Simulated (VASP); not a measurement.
# Cs16Br15 (a cell with a defect) in VASP: further runs

Cs16Br15 (a cell with a defect) is run at these levels: PBE; tasks: single point.

Program: VASP 6.6.1. These are calculated values, not measurements. Logs are shortened: lines on timing, memory, paths and dates and some standing lists are left out, and cuts for length are marked.

## 1. The cell of the first run

The cell holds a defect, 31 atoms: a = 12.407 Å, b = 12.407 Å, c = 12.407 Å, α = 60.00°, β = 60.00°, γ = 60.00°.

## 2. Single point, PBE

File INCAR:

```
PREC = Accurate ; ENCUT = 520
EDIFF = 1E-6 ; ISMEAR = 0
SIGMA = 0.01 ; LREAL = Auto
LASPH = T ; NELM = 60
ALGO = Normal ; ISIF = 2
LWAVE = F ; LCHARG = T
GGA = PE ; LELF = T
LVHAR = T ; NBANDS = 146
NELECT = 248.0
```

File KPOINTS:

```
regular mesh
0
Gamma
  1 1 1
```

File POSCAR:

```
Cs16Br15
1.0
    0.0000000000      8.7729363600      8.7729363600
    8.7729363600      0.0000000000      8.7729363600
    8.7729363600      8.7729363600      0.0000000000
Cs Br
16 15
Direct
    0.0014488877      0.0000928993     -0.0006924705
    0.2380767869      0.2474907387      0.2468491063
   -0.0001110803     -0.0012276961      0.5009006471
    0.2455698881      0.2455391116      0.7627327642
   -0.0000652005      0.5017666628     -0.0017865170
    0.2453610640      0.7633955981      0.2449874149
   -0.0134480629      0.5046955567      0.5040655510
    0.2485052223      0.7503470024      0.7496434751
    0.4988269971     -0.0012767105     -0.0015546106
    0.7681980381      0.2478404505      0.2469198922
    0.5022127506     -0.0175750164      0.5122882825
    0.7508673527      0.2513237768      0.7465769990
    0.5024003730      0.5123897308     -0.0179555047
    0.7505565674      0.7480382543      0.2507779505
    0.5047913627      0.5043836315      0.5036065826
    0.7510552031      0.7502134097      0.7496422213
    0.1268624842      0.1238429706      0.1230789163
    0.1331281742      0.1348118750      0.6162085051
    0.3775223442      0.3724878839      0.8748762313
    0.1333376252      0.6166525412      0.1342709501
    0.3772724849      0.8753772038      0.3720384334
    0.1364123654      0.6138953686      0.6133596300
    0.3724200616      0.8771086651      0.8769202448
    0.5777094797      0.1738989590      0.1745128925
    0.8734613116      0.3774440352      0.3765901591
    0.6152546056      0.1347609798      0.6164355101
    0.8748701330      0.3731759659      0.8743673367
    0.6152599630      0.6172372941      0.1339805114
    0.8748838684      0.8751430747      0.3725828350
    0.6260899743      0.6236752754      0.6233192942
    0.8705632512      0.8794785102      0.8789044721
```

Potentials or basis: VASP PAW PBE potentials, release 64 (Cs_sv, Br).

Command:

```
$ cat potpaw_PBE.64/Cs_sv/POTCAR potpaw_PBE.64/Br/POTCAR > POTCAR
$ mpirun -np 1 vasp_gam > vasp.out
```

OUTCAR:

```text
PREC = Accurate
   ENCUT = 520
   EDIFF = 1E-6
   ISMEAR = 0
   LREAL = Auto
   LASPH = T
   NELM = 60
   ISIF = 2
   GGA = PE
   NELECT = 248.0

 ion  position               nearest neighbor table
   1  0.001  0.000  0.999-
   2  0.238  0.247  0.247-
   3  1.000  0.999  0.501-
   4  0.246  0.246  0.763-
   5  1.000  0.502  0.998-
   6  0.245  0.763  0.245-
[... 23 lines left out ...]
  30  0.626  0.624  0.623-
  31  0.871  0.879  0.879-

  LATTYP: Found a face centered cubic cell.
 ALAT       =    17.5458727200

  Lattice vectors:

 A1 = (   0.0000000000,   8.7729363600,   8.7729363600)
 A2 = (   8.7729363600,   0.0000000000,   8.7729363600)
 A3 = (   8.7729363600,   8.7729363600,   0.0000000000)

Analysis of symmetry for initial positions (statically):
=====================================================================
 Subroutine PRICEL returns:
 Original cell was already a primitive cell.

 Routine SETGRP: Setting up the symmetry group for a
 face centered cubic supercell.

 Subroutine GETGRP returns: Found  1 space group operations
 (whereof  1 operations were pure point group operations)
 out of a pool of 48 trial point group operations.

The static configuration has the point symmetry C_1 .

Analysis of symmetry for dynamics (positions and initial velocities):
=====================================================================
 Subroutine PRICEL returns:
 Original cell was already a primitive cell.

 Routine SETGRP: Setting up the symmetry group for a
 face centered cubic supercell.

 Subroutine GETGRP returns: Found  1 space group operations
 (whereof  1 operations were pure point group operations)
 out of a pool of 48 trial point group operations.

The dynamic configuration has the point symmetry C_1 .

 Subroutine INISYM returns: Found  1 space group operations
 (whereof  1 operations are pure point group operations),
 and found     1 'primitive' translations

----------------------------------------------------------------------------------------

                                     Primitive cell

[... 123 lines left out ...]
   NELM   =     60;   NELMIN=  2; NELMDL= -5     # of ELM steps
   EDIFF  = 0.1E-05   stopping-criterion for ELM
   LREAL  =      T    real-space projection
   EDIFFG = 0.1E-04   stopping-criterion for IOM
   NSW    =      0    number of steps for IOM
   IBRION =     -1    ionic relax: 0-MD 1-quasi-New 2-CG
   NFREE  =      0    steps in history (QN), initial steepest desc. (CG)
   ISIF   =      2    stress and relaxation
   ISYM   =      2    0-nonsym 1-usesym 2-fastsym
   POTIM  = 0.5000    time-step for ionic-motion
   TEBEG  =    0.0;   TEEND  =   0.0 temperature during run
   PSTRESS=    0.0 pullay stress
   NELECT =     248.0000    total number of electrons
   NUPDOWN=      -1.0000    fix difference up-down
   EMIN   =  10.00;   EMAX   =-10.00  energy-range for DOS
   EFERMI =   0.00;   METHOD = LEGACY
   ISMEAR =     0;   SIGMA  =   0.01  broadening in eV -4-tet -1-fermi 0-gaus
   EFERMI_NEDOS =   21; number of points for ismear=-14 and -15
   IALGO  =     38    algorithm
   IMIX   =      4    mixing-type and parameters
     AMIX     =   0.40;   BMIX     =  1.00
     AMIX_MAG =   1.60;   BMIX_MAG =  1.00
  volume/ion in A,a.u.               =      43.56       293.97
  Fermi-wavevector in a.u.,A,eV,Ry     =   0.930544  1.758474 11.781459  0.865913
  Thomas-Fermi vector in A             =   2.056944
   LORBIT       =      0    0 simple, 1 ext, 2 COOP (PROOUT), +10 PAW based schemes
   GGA     = PE    functional components
   LHFCALC =     F    Hartree Fock is set to
   AEXX    =    0.0000 exact exchange contribution
   IVDW    =     0    specifies the selected vdW correction
   LEPSILON=     F    determine dielectric tensor
   LRPA    =     F    only Hartree local field effects (RPA)
 non-spin polarized calculation
 Gauss-broadening in eV      SIGMA  =   0.01
  energy-cutoff  :      520.00
  volume of cell :     1350.41
 maximum number of plane-waves:     18163
 NGX is ok and might be reduce to    96
   NGX = 47   NGY = 47   NGZ = 47

 number of electron     248.0000000 magnetization

 Free energy of the ion-electron system (eV)
  ---------------------------------------------------
  ext. energy  EPLUGINS =         0.00000000
  ---------------------------------------------------
  free energy    TOTEN  =       -93.79443060 eV

  energy without entropy =      -93.79443060  energy(sigma->0) =      -93.79443060

 E-fermi :  -0.5350     XC(G=0):  -7.5867

 val. band max:       -0.6456378694   @ k =   0.0000   0.0000   0.0000
 cond. band min:       3.3152126098   @ k =   0.0000   0.0000   0.0000
 fundamental gap:      3.9608504792
 Fermi energy:        -0.5350474849

 k-point     1 :       0.0000    0.0000    0.0000
  band No.  band energies     occupation
      1     -20.6866      2.00000
      2     -20.6641      2.00000
      3     -20.6640      2.00000
      4     -20.6471      2.00000
      5     -20.6376      2.00000
      6     -20.6179      2.00000
[... 128 lines left out ...]
    135       5.1841      0.00000
    136       5.1907      0.00000
 [bands above 136 left out]

------------------------ aborting loop because EDIFF is reached ----------------------------------------

  FORCE on cell =-STRESS in cart. coord.  units (eV):
  Direction    XX          YY          ZZ          XY          YZ          ZX
  --------------------------------------------------------------------------------------
  -------------------------------------------------------------------------------------
  Total       -2.9974001     -2.2807896     -2.2741497      0.0500890     -0.0015711      0.0179319
  in kB       -3.5562343     -2.7060192     -2.6981413      0.0594275     -0.0018640      0.0212751
  external PRESSURE =      -2.9867982 kB  Pullay stress =       0.0000000 kB

 VOLUME and BASIS-vectors are now :
 -----------------------------------------------------------------------------
  energy-cutoff  :      520.00
  volume of cell :     1350.41
      direct lattice vectors                 reciprocal lattice vectors
     0.000000000  8.772936360  8.772936360    -0.056993460  0.056993460  0.056993460
     8.772936360  0.000000000  8.772936360     0.056993460 -0.056993460  0.056993460
     8.772936360  8.772936360  0.000000000     0.056993460  0.056993460 -0.056993460

 POSITION                                       TOTAL-FORCE (eV/Angst)
 -----------------------------------------------------------------------------------
      8.76768      8.77957      0.01353         0.011485     -0.009958     -0.010772
      4.33681      4.25422      4.25985         0.001351      0.015553      0.014199
     13.15654     13.16633     17.53413         0.007019      0.009252     -0.005263
      8.84550      8.84578      4.30847         0.012700      0.002634     -0.001802
     13.15923     17.52963     13.17433         0.006375     -0.005808      0.008156
      8.84648      4.30180      8.84976         0.011934     -0.001585      0.002978
[... 23 lines left out ...]
     10.93980     10.96099     10.96411         0.013273     -0.001689      0.003137
     15.42618     15.34797     15.35301        -0.011184     -0.000640      0.000712
 -----------------------------------------------------------------------------------
    total drift:                               -0.012086      0.003309      0.003808

  FREE ENERGIE OF THE ION-ELECTRON SYSTEM (eV)
  ---------------------------------------------------
  free  energy   TOTEN  =       -93.7944306033 eV

  energy  without entropy=      -93.7944306033  energy(sigma->0) =      -93.79443060
```

Wall time 6.4 min (1 thread of Intel Xeon Platinum 8559C (Emerald Rapids), shared host); peak memory 1.4 GiB.

Results:

- Free energy: -93.7944 eV
- Largest force: 0.197 eV/Å

Forces on the atoms (eV/Å):
```
Cs   0.011 -0.010 -0.011
Cs   0.001  0.016  0.014
Cs   0.007  0.009 -0.005
Cs   0.013  0.003 -0.002
Cs   0.006 -0.006  0.008
Cs   0.012 -0.002  0.003
Cs   0.009 -0.002 -0.002
Cs   0.007 -0.007 -0.009
Cs   0.019  0.013  0.015
Cs   0.011 -0.003 -0.005
Cs   0.007 -0.005  0.010
Cs   0.016  0.012 -0.014
Cs   0.005  0.012 -0.008
Cs   0.013 -0.012  0.011
Cs   0.015  0.002  0.002
Cs   0.006  0.008  0.007
Br   0.013 -0.004 -0.004
Br   0.002  0.002  0.007
Br   0.006 -0.024  0.001
Br   0.001  0.007  0.001
Br   0.007  0.001 -0.023
Br  -0.004 -0.001  0.002
Br  -0.003  0.001  0.002
Br  -0.194 -0.028 -0.015
Br  -0.003 -0.005 -0.003
Br  -0.002 -0.003  0.001
Br   0.008  0.001  0.022
Br  -0.001  0.003 -0.011
Br   0.008  0.023  0.001
Br   0.013 -0.002  0.003
Br  -0.011 -0.001  0.001
```

Caveat: the k points lie up to 0.62 Å⁻¹ apart; the cell carries a net charge on a neutralising background, which shifts energy and pressure; the cell is charged against a uniform background, so pressure and absolute levels hang on convention; spin-orbit coupling is left out, which moves the levels of the heavy elements.

## 3. Single point, PBE

File INCAR:

```
SYSTEM = Cs16Br15
PREC = Accurate
ENCUT = 520
EDIFF = 1E-6
ISMEAR = 0
SIGMA = 0.01
LREAL = Auto
LASPH = .True.
NELM = 60
ALGO = Normal
ISIF = 2
LWAVE = .False.
LCHARG = .False.
GGA = PE
NBANDS = 146
NELECT = 248.0
```

File KPOINTS:

```
Automatic mesh
0
Gamma
  1 1 1
  0 0 0
```

File POSCAR:

```
Cs16Br15
1.0
    0.0000000000      8.7729363600      8.7729363600
    8.7729363600      0.0000000000      8.7729363600
    8.7729363600      8.7729363600      0.0000000000
Cs Br
16 15
Direct
    0.0053658203     -0.0011975466     -0.0019693520
    0.2320210607      0.2493031877      0.2485643245
   -0.0002633098     -0.0013997594      0.5009387758
    0.2461157714      0.2463839827      0.7606400783
   -0.0001441365      0.5018930173     -0.0020392830
    0.2458270426      0.7614198628      0.2458424308
   -0.0117360933      0.5041769162      0.5036008263
    0.2482957143      0.7502624241      0.7495268665
    0.4974938630     -0.0022043931     -0.0025071423
    0.7712015934      0.2497895129      0.2485240301
    0.5000130880     -0.0205326920      0.5187854799
    0.7517688183      0.2526113161      0.7431335111
    0.5002948636      0.5186335354     -0.0206570517
    0.7515819937      0.7442856909      0.2521734923
    0.5038241267      0.5036686485      0.5029525827
    0.7510301260      0.7502395127      0.7496144085
    0.1278497819      0.1229220133      0.1220855773
    0.1301911872      0.1330554505      0.6189196840
    0.3793276120      0.3705551786      0.8765628388
    0.1304796311      0.6193487878      0.1325269502
    0.3791135446      0.8770059059      0.3700739259
    0.1345573992      0.6155672717      0.6149757936
    0.3712556853      0.8780824554      0.8779860225
    0.5400007826      0.2114577633      0.2119825591
    0.8724385640      0.3784240377      0.3775532916
    0.6169058201      0.1328750662      0.6193061567
    0.8729954471      0.3710326128      0.8760133648
    0.6168883231      0.6201354685      0.1320939709
    0.8728685797      0.8769800879      0.3703007028
    0.6268832093      0.6226181607      0.6223812958
    0.8684039969      0.8815730199      0.8811147924
```

Potentials or basis: VASP PAW PBE potentials, release 64 (Cs_sv, Br).

Command:

```
$ cat potpaw_PBE.64/Cs_sv/POTCAR potpaw_PBE.64/Br/POTCAR > POTCAR
$ mpirun -np 1 vasp_gam > vasp.out
```

It took 6.5 min on 1 thread of Intel Xeon Platinum 8559C (Emerald Rapids), shared host; peak memory 1.5 GiB.

The run converged. Its results:

- Free energy: -93.6488 eV
- Largest force: 0.187 eV/Å

Forces in eV/Å, atoms in the order of the input:
```
Cs   0.007 -0.006 -0.006
Cs   0.007  0.004  0.003
Cs   0.003  0.014 -0.009
Cs   0.014  0.003 -0.003
Cs   0.002 -0.010  0.013
Cs   0.012 -0.002  0.003
Cs   0.009 -0.002 -0.002
Cs   0.002 -0.012 -0.014
Cs   0.012  0.006  0.008
Cs   0.010  0.006  0.003
Cs   0.008  0.005  0.003
Cs   0.010  0.007 -0.007
Cs   0.008  0.002  0.003
Cs   0.007 -0.006  0.005
Cs   0.016  0.003  0.003
Cs   0.001  0.012  0.011
Br   0.004 -0.005 -0.005
Br   0.011  0.003 -0.003
Br  -0.007 -0.033  0.002
Br   0.012 -0.002  0.002
Br  -0.005  0.004 -0.034
Br   0.007 -0.003  0.002
Br   0.010  0.000  0.002
Br  -0.183 -0.029 -0.020
Br   0.011 -0.004 -0.004
Br   0.004  0.001  0.002
Br  -0.002  0.004  0.035
Br   0.007  0.004  0.003
Br  -0.007  0.035  0.002
Br   0.006  0.001  0.001
Br   0.004 -0.001  0.000
```

Levels at points of the mesh, in eV from the Fermi level:
| k point | band 121 | band 122 | band 123 | band 124 | band 125 | band 126 | band 127 | band 128 |
| --- | --- | --- | --- | --- | --- | --- | --- | --- |
| (0.00, 0.00, 0.00) | -0.22 | -0.12 | -0.12 | -0.06 | 3.92 | 4.86 | 4.87 | 5.04 |

Caveat: the k points lie up to 0.62 Å⁻¹ apart; the cell carries a net charge on a neutralising background, which shifts energy and pressure; the cell is charged against a uniform background, so pressure and absolute levels hang on convention; spin-orbit coupling is left out, which moves the levels of the heavy elements.

## 4. Single point, PBE

File INCAR:

```
ALGO = Normal ; EDIFF = 1E-6
ENCUT = 520 ; GGA = PE
ISIF = 2 ; ISMEAR = 0
LASPH = T ; LCHARG = T
LELF = T ; LREAL = Auto
LVHAR = T ; LWAVE = F
NBANDS = 146 ; NELECT = 248.0
NELM = 60 ; PREC = Accurate
SIGMA = 0.01
```

File KPOINTS:

```
k-points
0
Gamma
  1 1 1
```

File POSCAR:

```
Cs16Br15
1.0
    0.0000000000      8.7729363600      8.7729363600
    8.7729363600      0.0000000000      8.7729363600
    8.7729363600      8.7729363600      0.0000000000
Cs Br
16 15
Direct
    0.0100912621     -0.0028669990     -0.0036139553
    0.2294092784      0.2516721779      0.2509365063
   -0.0009524747     -0.0009503090      0.5013355642
    0.2474753504      0.2480338863      0.7559505994
   -0.0007885615      0.5023273644     -0.0016586237
    0.2471485499      0.7569292911      0.2474864072
   -0.0078161401      0.5028158554      0.5024164452
    0.2477325049      0.7505962918      0.7498152534
    0.4955908514     -0.0033916808     -0.0038838763
    0.7691784396      0.2515874286      0.2502929931
    0.4977661778     -0.0185252683      0.5207984890
    0.7527566859      0.2542385364      0.7386889901
    0.4978747503      0.5208147321     -0.0184958027
    0.7527082985      0.7395868081      0.2538367895
    0.5018927323      0.5019587307      0.5012727574
    0.7503236351      0.7507272628      0.7500939514
    0.1279593803      0.1226797341      0.1218364589
    0.1256959420      0.1300194659      0.6231040869
    0.3821014268      0.3675387997      0.8808203072
    0.1260005721      0.6235718322      0.1295371303
    0.3819578602      0.8812234220      0.3670385681
    0.1307399772      0.6190735094      0.6184473792
    0.3712951817      0.8778520308      0.8776956408
    0.4629268734      0.2883231903      0.2888120802
    0.8723137483      0.3781802197      0.3773099296
    0.6197144578      0.1297375763      0.6232532958
    0.8687580403      0.3678576782      0.8800908479
    0.6196987846      0.6241979624      0.1289581907
    0.8687602061      0.8809285378      0.3671638398
    0.6268846341      0.6223191160      0.6221468817
    0.8647631977      0.8849856173      0.8846200612
```

Command:

```
$ cat potpaw_PBE.64/Cs_sv/POTCAR potpaw_PBE.64/Br/POTCAR > POTCAR
$ mpirun -np 1 vasp_gam > vasp.out
```

Wall time 7.5 min (1 thread of Intel Xeon Platinum 8559C (Emerald Rapids), shared host); peak memory 1.5 GiB.

It converged, with:

| Quantity | Value |
| --- | --- |
| Free energy | -93.6493 eV |
| Largest force | 0.187 eV/Å |

Forces in eV/Å, atoms in the order of the input:
```
Cs  -0.015  0.003  0.002
Cs  -0.008  0.005  0.003
Cs  -0.001  0.014 -0.009
Cs  -0.008 -0.006  0.006
Cs  -0.004 -0.009  0.013
Cs  -0.010  0.007 -0.006
Cs  -0.013  0.007  0.008
Cs  -0.003 -0.011 -0.014
Cs  -0.010 -0.003 -0.002
Cs  -0.009  0.005  0.003
Cs  -0.010  0.005  0.004
Cs  -0.012 -0.002  0.003
Cs  -0.009  0.003  0.003
Cs  -0.014  0.003 -0.003
Cs  -0.006 -0.006 -0.006
Cs  -0.003  0.013  0.011
Br  -0.012 -0.003 -0.004
Br   0.005  0.004 -0.034
Br  -0.012 -0.003  0.003
Br   0.007 -0.034 -0.001
Br  -0.007  0.001 -0.002
Br  -0.004  0.000  0.000
Br  -0.007 -0.001  0.003
Br   0.183 -0.029 -0.019
Br  -0.004 -0.004 -0.004
Br   0.007  0.036  0.005
Br  -0.005  0.002  0.003
Br   0.003  0.006  0.034
Br  -0.004  0.002  0.000
Br  -0.010 -0.002  0.000
Br  -0.007 -0.003  0.000
```

Levels at points of the mesh, in eV from the Fermi level:
```
           k point  band 122  band 123  band 124  band 125  band 126  band 127
(0.00, 0.00, 0.00)     -0.17     -0.17     -0.11      3.87      4.81      4.82
```

Caveat: the k points lie up to 0.62 Å⁻¹ apart; the cell carries a net charge on a neutralising background, which shifts energy and pressure; the cell is charged against a uniform background, so pressure and absolute levels hang on convention; spin-orbit coupling is left out, which moves the levels of the heavy elements.
